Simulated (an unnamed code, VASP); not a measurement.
**ZrO2 in two plane-wave programs**

One calculation is typed for both programs; each brings its own data sets. How far apart do they land? The cell is taken from a series of runs on this material, whose earlier steps may have relaxed, scaled, displaced or heated it; both programs get it as it stands.

Calculated with the unnamed code; plane waves, with VASP 6.6.1 beside it; LDA.

**1. The starting structure**

Symmetry: P4_2/nmc, No. 137, tetragonal system. The conventional cell has a = 3.558 Å, b = 3.558 Å, c = 5.112 Å, α = 90.00°, β = 90.00°, γ = 90.00°. Nearest to Zr lie 8 O at 2.07 to 2.32 Å. Nearest to O lie 4 Zr at 2.07 to 2.32 Å. Farther neighbours and most contacts between anions are not listed.

Structure file:

```cif
data_structure
_symmetry_space_group_name_H-M 'P 1'
_symmetry_Int_Tables_number 1
_cell_length_a 3.5584
_cell_length_b 3.5584
_cell_length_c 5.1117
_cell_angle_alpha 90.000
_cell_angle_beta 90.000
_cell_angle_gamma 90.000
_cell_volume 64.73
loop_
_atom_site_label
_atom_site_type_symbol
_atom_site_fract_x
_atom_site_fract_y
_atom_site_fract_z
_atom_site_occupancy
Zr1 Zr 0.00000 0.00000 0.00000 1
Zr2 Zr 0.50000 0.50000 0.50000 1
O3 O 0.00000 0.50000 0.20727 1
O4 O 0.00000 0.50000 0.70727 1
O5 O 0.50000 0.00000 0.29273 1
O6 O 0.50000 0.00000 0.79273 1
```

**2. The unnamed code: zone-centre phonons, LDA**

Unnamed-code runs on norm-conserving files, of PseudoDojo where its log says so.

Second derivatives magnify differences that forces hide, and they need a tight electronic threshold.

Input file input.yaml:

```yaml
crystal:
  lattice:
    - [3.558420127, 0.0, 0.0]
    - [0.0, 3.558420127, 0.0]
    - [0.0, 0.0, 5.1116601398]
  atoms:
    - { symbol: Zr, position: [0.0, 0.0, 0.0] }
    - { symbol: Zr, position: [0.5, 0.5, 0.5] }
    - { symbol: O, position: [0.0, 0.5, 0.2072651855] }
    - { symbol: O, position: [0.0, 0.5, 0.7072651855] }
    - { symbol: O, position: [0.5, 0.0, 0.2927348145] }
    - { symbol: O, position: [0.5, 0.0, 0.7927348145] }
kpoints:
  mp_grid: { grid: [8, 8, 4] }
hamiltonian:
  xc: lda
  pseudopotentials: { kind: nc, accuracy: standard }
scf:
  occupations: { method: fixed }
output:
  eigenvalues: true
phonons:
  method: dfpt
  dielectric: true
  rigid_motions: translations
```

Started as:

```bash
$ dft run input.yaml --threads 4 --pin off --max-ram 16384MiB --backend cpu --events-out ev --progress --plain --runs-dir out
```

The program printed:

```text
Engine: dft, aarch64-unknown-linux-gnu
Pseudopotentials: kind: nc
Pseudopotential: Zr, nc, valence charge 12, recommended cutoff 952.398519 eV (normal), Zr.nc.paw (PseudoDojo's, or run here from an input of PseudoDojo's; its table is named by hamiltonian.pseudopotentials.accuracy)
Pseudopotential: O, nc, valence charge 6, recommended cutoff 1142.878222 eV (normal), O.nc.paw (PseudoDojo's, or run here from an input of PseudoDojo's; its table is named by hamiltonian.pseudopotentials.accuracy)
Functional definition: SPW92
  exchange = slater_x
  correlation = pw_c
Crystal: 6 atoms, lattice volume = 64.726 Å³
Basis set: ecut = 1142.878222 eV, 5649 PW (Γ), exchange–correlation on 80×80×120 points (8 copies of the dense FFT grid, shifted against one another)
Bands: 30, of which v1, the nominal top of the filled ones, is band 24 counted from 1 (23 counted from 0)
Symmetry: 16 space group operations
k-points: 132 of 256 (irreducible under 1 space group operation, time reversal used)
Non-local potential: Zr, projectors of the file, l = 0: 2, l = 1: 2, l = 2: 2
Non-local potential: O, projectors of the file, l = 0: 2, l = 1: 2, l = 2: 1
Initial density: superposition of atomic densities (chi_scale 0.1, normalization cell, long waves kept (reshape's long-wave potential 0.00 eV rms))
Initial wavefunctions: pseudopotential atomic-orbital guess
Functional: x = slater, c = lda
SCF iter   1: F=—  HF=-4568.552961 eV  |F-HF|=—  |Δ(HF+E_count)|=         —  Δρ=6.15e-2  dr2=2.20e0  ethr=3.10e-3  ⟨swp⟩=5.6  Hψ=15395  notcnv=0  defer=425
preconditioner: auto → Resta (q_TF=auto, 2.596 Å⁻¹)  ε∞=4.2  [insulator: Δε(μ)=4.332 eV  Ē_g=17.054 eV  n_scr=20 (ndim 8)  ℏωp=30.6 eV  f_vac=0.000  ε∞_Penn≈4.2]
SCF iter   2: F=—  HF=-4567.990591 eV  |F-HF|=—  |Δ(HF+E_count)|=   5.62e-1  Δρ=3.46e-2  dr2=5.27e-1  ethr=3.10e-3  ⟨swp⟩=2.2  Hψ=6732  notcnv=0  defer=500
SCF iter   3: F=—  HF=-4567.844413 eV  |F-HF|=—  |Δ(HF+E_count)|=   1.46e-1  Δρ=1.40e-2  dr2=1.52e-1  ethr=1.10e-3  ⟨swp⟩=2.1  Hψ=6179  notcnv=0  defer=497
SCF iter   4: F=—  HF=-4567.805327 eV  |F-HF|=—  |Δ(HF+E_count)|=   3.91e-2  Δρ=2.91e-3  dr2=4.34e-3  ethr=3.16e-4  ⟨swp⟩=2.0  Hψ=5924  notcnv=0  defer=528
SCF iter   5: F=—  HF=-4567.805806 eV  |F-HF|=—  |Δ(HF+E_count)|=   4.79e-4  Δρ=5.45e-4  dr2=2.02e-4  ethr=9.04e-6  ⟨swp⟩=2.7  Hψ=6697  notcnv=0  defer=528
SCF iter   6: F=—  HF=-4567.805818 eV  |F-HF|=—  |Δ(HF+E_count)|=   1.19e-5  Δρ=9.02e-5  dr2=3.51e-6  ethr=4.21e-7  ⟨swp⟩=2.1  Hψ=5778  notcnv=0  defer=356
SCF iter   7: F=—  HF=-4567.805703 eV  |F-HF|=—  |Δ(HF+E_count)|=   1.15e-4  Δρ=1.53e-5  dr2=7.06e-8  ethr=7.31e-9  ⟨swp⟩=2.1  Hψ=6648  notcnv=0  defer=264
SCF iter   8: F=—  HF=-4567.805703 eV  |F-HF|=—  |Δ(HF+E_count)|=   5.77e-8  Δρ=2.02e-6  dr2=1.46e-9  ethr=1.47e-10  ⟨swp⟩=2.6  Hψ=7076  notcnv=0  defer=264
SCF iter   9: F=-4567.805703 eV  HF=-4567.805703 eV  |F-HF|=1.82e-12  |Δ(HF+E_count)|=  3.11e-10  Δρ=2.62e-7  dr2=2.12e-11  ethr=1.00e-12  ⟨swp⟩=15.7  Hψ=30195  notcnv=0
SCF 1 converged in 9 iterations: F = -4567.805703 eV  dr2 = 2.12e-11
DFPT response loops at Γ: preconditioner auto → none (the input reference at scf.mixing.eps_inf says where Resta's filter doesn't serve); β = 0.50; Broyden in place of MSR1
── the response to a field inside a basis, on 8×8×4 k-points: an SCF that follows is theirs, and a resumed run solves both again ──
Bands: 25, of which v1, the nominal top of the filled ones, is band 24 counted from 1 (23 counted from 0)
k-points: 20 of 256
Initial density: handed on by an earlier stage of this run
Initial wavefunctions: pseudopotential atomic-orbital guess (no wavefunctions were taken with the density)
Eigensolver: Dense (20 Hₖ)
SCF iter   1: F=—  HF=-4567.785456 eV  |F-HF|=—  |Δ(HF+E_count)|=         —  Δρ=2.28e-4  dr2=2.67e-6  ethr=1.00e-1
preconditioner: auto → Resta (q_TF=auto, 2.596 Å⁻¹)  ε∞=4.8  [insulator: Δε(μ)=4.249 eV  Ē_g=15.790 eV  n_scr=20 (ndim 8)  ℏωp=30.6 eV  f_vac=0.015  ε∞_Penn≈4.8]
SCF iter   2: F=—  HF=-4567.785459 eV  |F-HF|=—  |Δ(HF+E_count)|=   2.83e-6  Δρ=1.19e-4  dr2=7.72e-7  ethr=5.56e-9
SCF iter   3: F=-4567.785460 eV  HF=-4567.785460 eV  |F-HF|=5.91e-11  |Δ(HF+E_count)|=   1.10e-6  Δρ=3.47e-6  dr2=3.25e-9  ethr=1.61e-9
SCF 1 converged in 3 iterations: F = -4567.785460 eV  dr2 = 3.25e-9
DFPT response loops at Γ: mixed as the last ones told, above
SCF converged after 9 iterations
Free energy (F): -4567.805703 eV
Harris-Foulkes:  -4567.805703 eV  (|F-HF|=1.82e-12)
Internal energy: -4567.805703 eV  (E = F + TS)
E sigma→0 (E₀):  -4567.805703 eV
Fermi energy:    11.589946 eV
--- Per-component energies (eV) ---
  E_band       = -119.216159
  E_kinetic    = 1995.203246
  E_local      = -2594.481692  (includes V_loc(G=0)·N_el)
  E_nonlocal   = -6.615086
  E_hartree    = 726.483408
  E_xc         = -998.152238
  E_vxc        = -966.289375  (∫ρ·V_xc dr)
  E_ewald      = -3690.243341
  E_smearing   = -0.000000  (= −TS)
  E_closure    = -0.000000  (closes the sum)
  Σ components = -4567.805703   (vs F -4567.805703, Δ=0.00e0)
--- Band table (eV; the first three rows and the last of 132) ---
  k-point 0: bands = [... 20 lower, 11.1201, 11.4511, 11.4511, 11.4679, 15.5692, 16.0622, 16.5876, 16.9564, ... 2 higher]
  k-point 1: bands = [... 20 lower, 10.8081, 10.8081, 11.4994, 11.4994, 15.7410, 16.3131, 16.7138, 16.7256, ... 2 higher]
  k-point 2: bands = [... 20 lower, 11.1515, 11.1515, 11.5449, 11.5449, 16.1931, 16.1931, 16.7326, 16.7326, ... 2 higher]
  k-point 131: bands = [... 20 lower, 10.2288, 10.2288, 11.5899, 11.5899, 16.8416, 16.8416, 17.1272, 17.1272, ... 2 higher]
--- Phonons (Γ-DFPT): 5 representative perturbations + reference, on 132 of 256 k-points (Σ response iterations 15) ---
  k mesh reduced under 1 symmetry operation, with k and −k counted as one. Each operation leaves every solved perturbation unchanged. A smaller set is not considered because the run solves the response to a homogeneous field
  ASR residual: 1.426e-4 → 0.000e0 eV/Å²; symmetrization residual: 2.702e-6 eV/Å²
  ASR residual per site (eV/Å²): 6.09e-5 6.09e-5 1.43e-4 1.43e-4 1.43e-4 1.43e-4
  Γ frequencies (cm⁻¹): 0.00 0.00 0.00 142.73 142.73 144.85 144.85 264.73 322.23 332.85 439.49 439.49 462.42 462.42 598.39 647.12 647.12 661.64
  ε∞ (high-frequency dielectric tensor):
        5.737254     0.000000     0.000000
        0.000000     5.737254     0.000000
        0.000000     0.000000     5.225079
  ε⁰ (static dielectric tensor: ions relaxed, cell fixed):
       50.813549    -0.000000    -0.000000
       -0.000000    50.813549     0.000000
       -0.000000     0.000000    20.195108
  ε⁰ − ε∞ (ionic part):
       45.076295    -0.000000    -0.000000
       -0.000000    45.076295     0.000000
       -0.000000     0.000000    14.970028
  softest optical mode at Γ: 142.73 cm⁻¹; the repairs (sum rule, projections) moved no ω² at Γ by more than (1.80 cm⁻¹)²
  Born effective charges Z* (e; rows j = field, columns β = displacement):
    site 0:
         5.74313   -0.00000    0.00000
         0.00000    5.74313    0.00000
        -0.00000   -0.00000    5.08326
    site 1:
         5.74313   -0.00000   -0.00000
         0.00000    5.74313    0.00000
        -0.00000    0.00000    5.08326
    site 2:
        -2.19453    0.00000    0.00000
        -0.00000   -3.54860    0.00000
        -0.00000    0.00000   -2.54163
    site 3:
        -3.54860   -0.00000    0.00000
        -0.00000   -2.19453    0.00000
         0.00000    0.00000   -2.54163
    site 4:
        -2.19453    0.00000   -0.00000
        -0.00000   -3.54860    0.00000
        -0.00000    0.00000   -2.54163
    site 5:
[...]
Z* charge neutrality: 7.493e-3 e pre-enforcement
  solved inside a basis spanned on kpoints, on 8×8×4 k-points, its susceptibility summed on 10×10×8: ε∞ is read to err by 1.6e-2, Z* by 2.8e-2 e (field_mesh: kpoints solves on kpoints); Z* is corrected for what the basis lacks
  optical modes at Γ without the LO–TO term, one row a degenerate level:
      ω (cm⁻¹)  modes    IR ((D/Å)²/amu)
[...]
optical modes at Γ + LO–TO along q̂ = [1.0000, 0.0000, 0.0000]:
      ω (cm⁻¹)  modes    IR ((D/Å)²/amu)
[...]
optical modes at Γ + LO–TO along q̂ = [0.0000, 1.0000, 0.0000]:
      ω (cm⁻¹)  modes    IR ((D/Å)²/amu)
[...]
optical modes at Γ + LO–TO along q̂ = [0.0000, 0.0000, 1.0000]:
      ω (cm⁻¹)  modes    IR ((D/Å)²/amu)
[...]
264.73      1             0.0000
        322.23      1             0.0000
        439.49      2            85.6882
        462.42      2             0.0000
        598.39      1             0.0000
        647.12      2             0.0000
        654.37      1            50.3311
        661.64      1             0.0000
```

Wall time 3.4 min (4 threads of Arm Neoverse V1, shared host); peak memory 3.9 GiB.

Reading the cycles: dr2 is the Hartree energy of the density residual (eV), the measure of convergence; HF is the Harris–Foulkes estimate of the energy, which meets the free energy F at convergence.

(Part 1 of 3 ends here.)

[Lines on the potential files, build, host, timing and source positions are cut from VASP's logs without a mark.]

[Logs are printed without paths, hosts, clocks, repeated set-up lines and the standing remarks that a program may print on its own settings, such as how far it seeks lower states.]

[Hosts, paths, dates, database ids (printed as entryN), source tags and the programs' standing remarks are cut or masked in the printed files.]

[VASP runs that did not converge can be left out without a line of their own.]
